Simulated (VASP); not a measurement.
# Adsorption of COS on the (0 0 1) face of PtSe2, part 5 of 6

Aim: how strongly COS binds to the (0 0 1) face of PtSe2, and how it shifts the vacuum level. The molecule starts over a hollow site, flat. The start is a cell from a database of measured crystal structures.

VASP 6.6.1, plane waves and PAW; the level of theory is named at each step.

So far. Step 4 (The free molecule): The run ended after 10 ionic steps, 0.230 eV below its first step, once the forces on the free atoms met EDIFFG = -0.03. Step 4 (The free molecule): Energy at zero smearing: -19.86532 eV.

The database entry behind the starting cell has ideal inner coordinates that were not refined, so it need not match the best structure at ambient conditions.

## (6) Going on with the relaxation

Level of this step: PBE; plane waves and PAW (Se, Pt, O, C, S) (VASP).

The relaxation goes on from its last finished geometry.

INCAR

```
SYSTEM = Pt4CSe8SO
PREC = Normal
ENCUT = 400
EDIFF = 1E-05
NELM = 120
ISMEAR = 0
SIGMA = 0.05
LREAL = Auto
ALGO = Fast
GGA = PE
NBANDS = 67
LASPH = .TRUE.
LORBIT = 11
LWAVE = .FALSE.
LCHARG = .FALSE.
NCORE = 4
IBRION = 2
NSW = 70
ISIF = 2
EDIFFG = -0.05
POTIM = 0.25
MAXMIX = 40
IDIPOL = 3
LDIPOL = .TRUE.
DIPOL = 0.5 0.5 0.474
ISYM = 0
```

POSCAR

```
Pt4CSe8SO
1.0
    7.4480012092      0.0000000000      0.0000000000
   -3.7240006046      6.4501582546      0.0000000000
    0.0000000000      0.0000000000     20.5310000000
Se Pt O C S
8 4 1 1 1
Selective dynamics
Direct
    0.3333333300      0.1666666700      0.3750426200  F F F
    0.3333333300      0.6666666700      0.3750426200  F F F
    0.8333333300      0.1666666700      0.3750426200  F F F
    0.8333333300      0.6666666700      0.3750426200  F F F
    0.1661465683      0.3338846377      0.5034117110  T T T
    0.1678499708      0.8327214719      0.5030842918  T T T
    0.6669773778      0.3324807696      0.5021682121  T T T
    0.6640058569      0.8329836740      0.5033997243  T T T
    0.0000292194      0.9998929014      0.4396783393  T T T
    0.0004687653      0.5002354964      0.4386492638  T T T
    0.4998201837      0.9999821621      0.4386224290  T T T
    0.4995994812      0.4998044073      0.4391792331  T T T
    0.8089309383      0.6306480248      0.6429297662  T T T
    0.6765864979      0.4710667496      0.6622398953  T T T
    0.4990841905      0.2588641291      0.6877372262  T T T
```

KPOINTS

```
Automatic mesh
0
Gamma
3 3 1
0 0 0
```

The projector-augmented-wave data sets are Se, Pt, O, C and S (PBE family, release 64).

Command:

```console
mpirun -np 4 vasp_std
```

Output:

```text
[... set-up lines as in an earlier step ...]
 entering main loop
       N       E                     dE             d eps       ncg     rms          rms(c)
DAV:   1     0.744549953783E+03    0.74455E+03   -0.32595E+04   694   0.965E+02
DAV:   2     0.208128814577E+02   -0.72374E+03   -0.69839E+03   980   0.213E+02
DAV:   3    -0.788261039352E+02   -0.99639E+02   -0.98261E+02   796   0.868E+01
DAV:   4    -0.816425103285E+02   -0.28164E+01   -0.27756E+01   852   0.160E+01
DAV:   5    -0.817134397236E+02   -0.70929E-01   -0.70758E-01   852   0.244E+00    0.295E+01
RMM:   6    -0.779650035928E+02    0.37484E+01   -0.21791E+01   670   0.144E+01    0.159E+01
RMM:   7    -0.771845120413E+02    0.78049E+00   -0.33274E+00   670   0.632E+00    0.779E+00
RMM:   8    -0.770176173166E+02    0.16689E+00   -0.64407E-01   670   0.259E+00    0.133E+00
RMM:   9    -0.770119020402E+02    0.57153E-02   -0.15393E-01   677   0.123E+00    0.519E-01
RMM:  10    -0.770101840485E+02    0.17180E-02   -0.21794E-02   676   0.491E-01    0.234E-01
RMM:  11    -0.770107397824E+02   -0.55573E-03   -0.75687E-03   741   0.227E-01    0.132E-01
RMM:  12    -0.770108854459E+02   -0.14566E-03   -0.12555E-03   736   0.985E-02    0.956E-02
RMM:  13    -0.770112341372E+02   -0.34869E-03   -0.51898E-04   691   0.571E-02    0.527E-02
RMM:  14    -0.770112712432E+02   -0.37106E-04   -0.19137E-04   600   0.333E-02    0.157E-02
RMM:  15    -0.770113468091E+02   -0.75566E-04   -0.56071E-05   487   0.174E-02    0.172E-02
RMM:  16    -0.770114951848E+02   -0.14838E-03   -0.53416E-05   503   0.156E-02    0.645E-03
RMM:  17    -0.770115742198E+02   -0.79035E-04   -0.28405E-05   471   0.993E-03    0.635E-03
RMM:  18    -0.770116021702E+02   -0.27950E-04   -0.76399E-06   380   0.600E-03    0.441E-03
RMM:  19    -0.770116205542E+02   -0.18384E-04   -0.47468E-06   359   0.497E-03    0.141E-03
RMM:  20    -0.770116288937E+02   -0.83396E-05   -0.14108E-06   266   0.335E-03
   1 F= -.77011629E+02 E0= -.77011629E+02  d E =-.770116E+02
 curvature:   0.00 expect dE= 0.000E+00 dE for cont linesearch  0.000E+00
 trial: gam= 0.00000 g(F)=  0.157E-01 g(S)=  0.000E+00 ort = 0.000E+00 (trialstep = 0.100E+01)
 search vector abs. value=  0.157E-01
 bond charge predicted
       N       E                     dE             d eps       ncg     rms          rms(c)
DAV:   1    -0.769922394282E+02    0.19381E-01   -0.18544E+00   726   0.337E+00    0.659E-01
RMM:   2    -0.769941882828E+02   -0.19489E-02   -0.57994E-02   670   0.562E-01    0.415E-01
RMM:   3    -0.769933049597E+02    0.88332E-03   -0.14435E-02   670   0.276E-01    0.259E-01
RMM:   4    -0.769931007814E+02    0.20418E-03   -0.26264E-03   671   0.158E-01    0.749E-02
RMM:   5    -0.769931414774E+02   -0.40696E-04   -0.47073E-04   651   0.640E-02    0.319E-02
RMM:   6    -0.769931826569E+02   -0.41180E-04   -0.15571E-04   612   0.349E-02    0.132E-02
RMM:   7    -0.769931995562E+02   -0.16899E-04   -0.54124E-05   509   0.207E-02    0.186E-02
RMM:   8    -0.769932069475E+02   -0.73913E-05   -0.84587E-06   411   0.774E-03
   2 F= -.76993207E+02 E0= -.76993207E+02  d E =0.184219E-01
[... from here on, the cycles between the ionic steps are left out ...]
   3 F= -.77013385E+02 E0= -.77013385E+02  d E =-.175619E-02
   4 F= -.77014489E+02 E0= -.77014489E+02  d E =-.110424E-02
   5 F= -.77014547E+02 E0= -.77014547E+02  d E =-.116147E-02
   6 F= -.77015523E+02 E0= -.77015523E+02  d E =-.976003E-03
   7 F= -.77015881E+02 E0= -.77015881E+02  d E =-.133424E-02
   8 F= -.77016324E+02 E0= -.77016324E+02  d E =-.177730E-02
   9 F= -.77016755E+02 E0= -.77016755E+02  d E =-.431355E-03
  10 F= -.77016837E+02 E0= -.77016837E+02  d E =-.512973E-03
  11 F= -.77016963E+02 E0= -.77016963E+02  d E =-.639032E-03
  12 F= -.77017030E+02 E0= -.77017030E+02  d E =-.706386E-03
  13 F= -.77017028E+02 E0= -.77017028E+02  d E =-.704412E-03
  14 F= -.77017267E+02 E0= -.77017267E+02  d E =-.239049E-03
  15 F= -.77017934E+02 E0= -.77017934E+02  d E =-.905800E-03
  16 F= -.77018671E+02 E0= -.77018671E+02  d E =-.164286E-02
  17 F= -.77019107E+02 E0= -.77019107E+02  d E =-.435671E-03
  18 F= -.77019179E+02 E0= -.77019179E+02  d E =-.507777E-03
  19 F= -.77019295E+02 E0= -.77019295E+02  d E =-.623596E-03
  20 F= -.77019684E+02 E0= -.77019684E+02  d E =-.389179E-03
  21 F= -.77019735E+02 E0= -.77019735E+02  d E =-.440298E-03
  22 F= -.77019817E+02 E0= -.77019817E+02  d E =-.522728E-03
  23 F= -.77019872E+02 E0= -.77019872E+02  d E =-.577341E-03
  24 F= -.77019857E+02 E0= -.77019857E+02  d E =-.562414E-03
  25 F= -.77020139E+02 E0= -.77020139E+02  d E =-.281507E-03
  26 F= -.77020816E+02 E0= -.77020816E+02  d E =-.959069E-03
  27 F= -.77021514E+02 E0= -.77021514E+02  d E =-.165666E-02
  28 F= -.77021932E+02 E0= -.77021932E+02  d E =-.417790E-03
  29 F= -.77022990E+02 E0= -.77022990E+02  d E =-.147572E-02
  30 F= -.77023854E+02 E0= -.77023854E+02  d E =-.234010E-02
  31 F= -.77024232E+02 E0= -.77024232E+02  d E =-.377910E-03
  32 F= -.77025143E+02 E0= -.77025143E+02  d E =-.128916E-02
  33 F= -.77026097E+02 E0= -.77026097E+02  d E =-.224274E-02
  34 F= -.77026159E+02 E0= -.77026159E+02  d E =-.230465E-02
  35 F= -.77026805E+02 E0= -.77026805E+02  d E =-.646784E-03
  36 F= -.77028525E+02 E0= -.77028525E+02  d E =-.236613E-02
  37 F= -.77031092E+02 E0= -.77031092E+02  d E =-.493351E-02
  38 F= -.77032813E+02 E0= -.77032813E+02  d E =-.665402E-02
  39 F= -.77034457E+02 E0= -.77034457E+02  d E =-.164488E-02
  40 F= -.77034929E+02 E0= -.77034929E+02  d E =-.211648E-02
  41 F= -.77033899E+02 E0= -.77033899E+02  d E =-.108668E-02
  42 F= -.77034253E+02 E0= -.77034253E+02  d E =-.144052E-02
  43 F= -.77035617E+02 E0= -.77035617E+02  d E =-.136360E-02
  44 F= -.77038437E+02 E0= -.77038437E+02  d E =-.418392E-02
  45 F= -.77036338E+02 E0= -.77036338E+02  d E =-.208497E-02
  46 F= -.77039015E+02 E0= -.77039015E+02  d E =-.476161E-02
  47 F= -.77041536E+02 E0= -.77041536E+02  d E =-.252166E-02
  48 F= -.77041573E+02 E0= -.77041573E+02  d E =-.255824E-02
  49 F= -.77045151E+02 E0= -.77045151E+02  d E =-.357815E-02
  50 F= -.77046968E+02 E0= -.77046968E+02  d E =-.539476E-02
  51 F= -.77047931E+02 E0= -.77047931E+02  d E =-.635834E-02
  52 F= -.77048015E+02 E0= -.77048015E+02  d E =-.644248E-02
  53 F= -.77048043E+02 E0= -.77048043E+02  d E =-.647031E-02
  54 F= -.77049536E+02 E0= -.77049536E+02  d E =-.149290E-02
  55 F= -.77049755E+02 E0= -.77049755E+02  d E =-.171208E-02
  56 F= -.77049990E+02 E0= -.77049990E+02  d E =-.194677E-02
  57 F= -.77050696E+02 E0= -.77050696E+02  d E =-.706222E-03
  58 F= -.77050811E+02 E0= -.77050811E+02  d E =-.821070E-03
  59 F= -.77050813E+02 E0= -.77050813E+02  d E =-.822743E-03
  60 F= -.77051112E+02 E0= -.77051112E+02  d E =-.299731E-03
  61 F= -.77051694E+02 E0= -.77051694E+02  d E =-.880968E-03
  62 F= -.77051627E+02 E0= -.77051627E+02  d E =-.814454E-03
  63 F= -.77051920E+02 E0= -.77051920E+02  d E =-.110682E-02
  64 F= -.77051936E+02 E0= -.77051936E+02  d E =-.112327E-02
  65 F= -.77051934E+02 E0= -.77051934E+02  d E =-.112122E-02
 curvature:  -0.19 expect dE=-0.506E-04 dE for cont linesearch -0.503E-07
 trial: gam= 0.21971 g(F)=  0.261E-03 g(S)=  0.000E+00 ort = 0.297E-04 (trialstep = 0.849E+00)
 search vector abs. value=  0.438E-03
 bond charge predicted
       N       E                     dE             d eps       ncg     rms          rms(c)
DAV:   1    -0.770520558482E+02   -0.12484E-03   -0.26127E-02   697   0.488E-01    0.690E-02
RMM:   2    -0.770521127363E+02   -0.56888E-04   -0.61684E-04   669   0.814E-02    0.587E-02
RMM:   3    -0.770521166198E+02   -0.38835E-05   -0.66317E-05   492   0.310E-02
  66 F= -.77052117E+02 E0= -.77052117E+02  d E =-.182636E-03
 trial-energy change:   -0.000183  1 .order   -0.000124   -0.000227   -0.000022
 step:   0.8808(harm=  0.9379)  dis= 0.00146  next Energy=   -77.052117 (dE=-0.183E-03)
 reached required accuracy - stopping structural energy minimisation
```

Wall time 6.6 min (4 MPI ranks of Intel Xeon 6975P-C (Granite Rapids), shared host); peak memory 0.92 GiB; 26 min of CPU time.

OUTCAR, selected parts (step 6):

```text
   NELECT =     104.0000    total number of electrons

 dipolmoment           0.000000      0.000000     -0.051100 electrons x Angstroem

 E-fermi :  -2.2190

 k-point     1 :       0.0000    0.0000    0.0000
  band No.  band energies     occupation
    ...
     48      -3.9301      2.00000
     49      -3.7929      2.00000
     50      -3.1492      2.00000
     51      -2.5402      2.00000
     52      -2.5364      2.00000
     53      -0.1587      0.00000
     54      -0.1556      0.00000
     55      -0.1481      0.00000
     56       0.1521      0.00000
     57       0.1542      0.00000
    ...

  Total        1.2840570      1.3350188     -0.5226109      0.0968983     -0.0547064     -0.1683900
  in kB        2.0858097      2.1685916     -0.8489241      0.1574006     -0.0888646     -0.2735310
  external PRESSURE =       1.1351591 kB  Pullay stress =       0.0000000 kB

 POSITION                                       TOTAL-FORCE (eV/Angst)
 -----------------------------------------------------------------------------------
      1.86200      1.07503      7.70000        -0.007100     -0.001963     -0.008964
     -0.00000      4.30011      7.70000         0.013996      0.004401     -0.016277
      5.58600      1.07503      7.70000         0.020633     -0.007783     -0.026155
      3.72400      4.30011      7.70000         0.000515      0.007871     -0.012215
     -0.00002      2.14857     10.34189         0.002705      0.007125     -0.010787
     -1.85810      5.37447     10.34103        -0.012218      0.009524     -0.002512
      3.73073      2.15023     10.33189        -0.019190     -0.008825      0.009559
      1.86094      5.37680     10.34022        -0.001939     -0.005286      0.005081
     -3.72322      6.44920      9.02143         0.007676     -0.000609      0.024727
     -1.85985      3.22576      9.01907        -0.003284     -0.002152      0.005661
      0.00113      6.44913      9.01998        -0.008418      0.008295     -0.000845
      1.86180      3.22614      9.02074         0.008769     -0.010984      0.020794
      3.69050      4.12688     13.59528         0.006640      0.001966     -0.000865
      3.24938      3.07512     13.88253        -0.000645      0.014883      0.002085
      2.66193      1.68032     14.25759        -0.008141     -0.016465      0.010714
 -----------------------------------------------------------------------------------
    total drift:                                0.032235      0.008858      0.201397

  FREE ENERGIE OF THE ION-ELECTRON SYSTEM (eV)
  ---------------------------------------------------
  free  energy   TOTEN  =       -77.0521166198 eV

  energy  without entropy=      -77.0521166198  energy(sigma->0) =      -77.05211662

 vacuum level on the upper side and lower side of the slab         2.764         2.941

[... 6 parts as in an earlier step ...]

[... 8 further parts left out ...]
```

CONTCAR:

```
Pt4CSe8SO
   1.00000000000000
     7.4480012092000001    0.0000000000000000    0.0000000000000000
    -3.7240006046000000    6.4501582545999998    0.0000000000000000
     0.0000000000000000    0.0000000000000000   20.5309999999999988
  Se              Pt              O               C               S
     8     4     1     1     1
Selective dynamics
Direct
     0.3333333300000021    0.1666666699999979    0.3750426200000021   F   F   F
     0.3333333300000021    0.6666666699999979    0.3750426200000021   F   F   F
     0.8333333300000021    0.1666666699999979    0.3750426200000021   F   F   F
     0.8333333300000021    0.6666666699999979    0.3750426200000021   F   F   F
     0.1665494085475399    0.3331032604154541    0.5037206740507811   T   T   T
     0.1671385830408624    0.8332310664143867    0.5036786655755854   T   T   T
     0.6675846238768863    0.3333614772333724    0.5032334058839748   T   T   T
     0.6666541246875363    0.8335923904237681    0.5036396125416555   T   T   T
     0.0000309145422523    0.9998521383221192    0.4394053504215837   T   T   T
     0.0003407307876105    0.5001048517210303    0.4392901457337313   T   T   T
     0.5000721034479391    0.9998409008900748    0.4393347997142025   T   T   T
     0.5000552687495763    0.5001648142246622    0.4393716046619061   T   T   T
     0.8154076887843701    0.6398099691182864    0.6621830288446833   T   T   T
     0.6746505911559970    0.4767511899927496    0.6761739114797100   T   T   T
     0.4876563456548623    0.2605089517365516    0.6944422822551277   T   T   T
```

Step by step (22 of 66):

```csv
step,energy less that of the first step (eV),largest force (eV/Å)
1,0.0000,0.5620
4,-0.0029,0.0965
7,-0.0043,0.1529
10,-0.0052,0.0990
13,-0.0054,0.1215
16,-0.0070,0.1208
20,-0.0081,0.0654
23,-0.0082,0.2135
26,-0.0092,0.1449
29,-0.0114,0.1866
32,-0.0135,0.3140
35,-0.0152,0.2393
38,-0.0212,0.4433
41,-0.0223,0.5542
44,-0.0268,0.3883
47,-0.0299,0.4704
51,-0.0363,0.3584
54,-0.0379,0.2329
57,-0.0391,0.2300
60,-0.0395,0.0745
63,-0.0403,0.0557
66,-0.0405,0.0259
```

The atoms that moved most (Å):

| atom | dx | dy | dz | length |
| --- | --- | --- | --- | --- |
| O13 | 0.014 | 0.059 | 0.395 | 0.400 |
| C14 | -0.036 | 0.037 | 0.286 | 0.291 |
| S15 | -0.091 | 0.011 | 0.138 | 0.165 |
| Se7 | 0.001 | 0.006 | 0.022 | 0.023 |
| Se8 | 0.017 | 0.004 | 0.005 | 0.019 |
| Pt11 | 0.002 | -0.001 | 0.015 | 0.015 |
| Se6 | -0.007 | 0.003 | 0.012 | 0.015 |
| Pt10 | 0.000 | -0.001 | 0.013 | 0.013 |

Final coordinates:

```xyz
15
Lattice="7.4480 0.0000 0.0000 -3.7240 6.4502 0.0000 0.0000 0.0000 20.5310" Properties=species:S:1:pos:R:3
Se    1.8620    1.0750    7.7000
Se    0.0000    4.3001    7.7000
Se    5.5860    1.0750    7.7000
Se    3.7240    4.3001    7.7000
Se    0.0000    2.1486   10.3419
Se   -1.8581    5.3745   10.3410
Se    3.7307    2.1502   10.3319
Se    1.8609    5.3768   10.3402
Pt   -3.7232    6.4492    9.0214
Pt   -1.8599    3.2258    9.0191
Pt    0.0011    6.4491    9.0200
Pt    1.8618    3.2261    9.0207
O     3.6905    4.1269   13.5953
C     3.2494    3.0751   13.8825
S     2.6619    1.6803   14.2576
```

Numbers from this step:

```yaml
electronic_cycles: 351
electrons: 104
free_energy_toten: -77.0521 eV
fermi_energy: -2.219 eV
dipole_moment: 0, 0, -0.0511 e·Å
gap_on_the_k_mesh: 1.632 eV
least_direct_gap_on_the_k_mesh: 1.706 eV
```

The run ended after 66 ionic steps, 0.040 eV below its first step, once the forces on the free atoms met EDIFFG = -0.05.

VASP counts the dipole in electrons times Å, so a positive number points the physical dipole along −c.

[end of part 5 of 6]

[Lines on the potential files, build, host, timing and source positions are cut from VASP's logs without a mark.]

[Logs are printed without paths, hosts, clocks, repeated set-up lines and the standing remarks that a program may print on its own settings, such as how far it seeks lower states.]

[Hosts, paths, dates, database ids (printed as entryN), source tags and the programs' standing remarks are cut or masked in the printed files.]

[Runs that stopped without an error message from VASP are left out.]

[In band tables of VASP the shares of atoms and orbitals are scaled to a sum of 1 inside the atoms' spheres.]
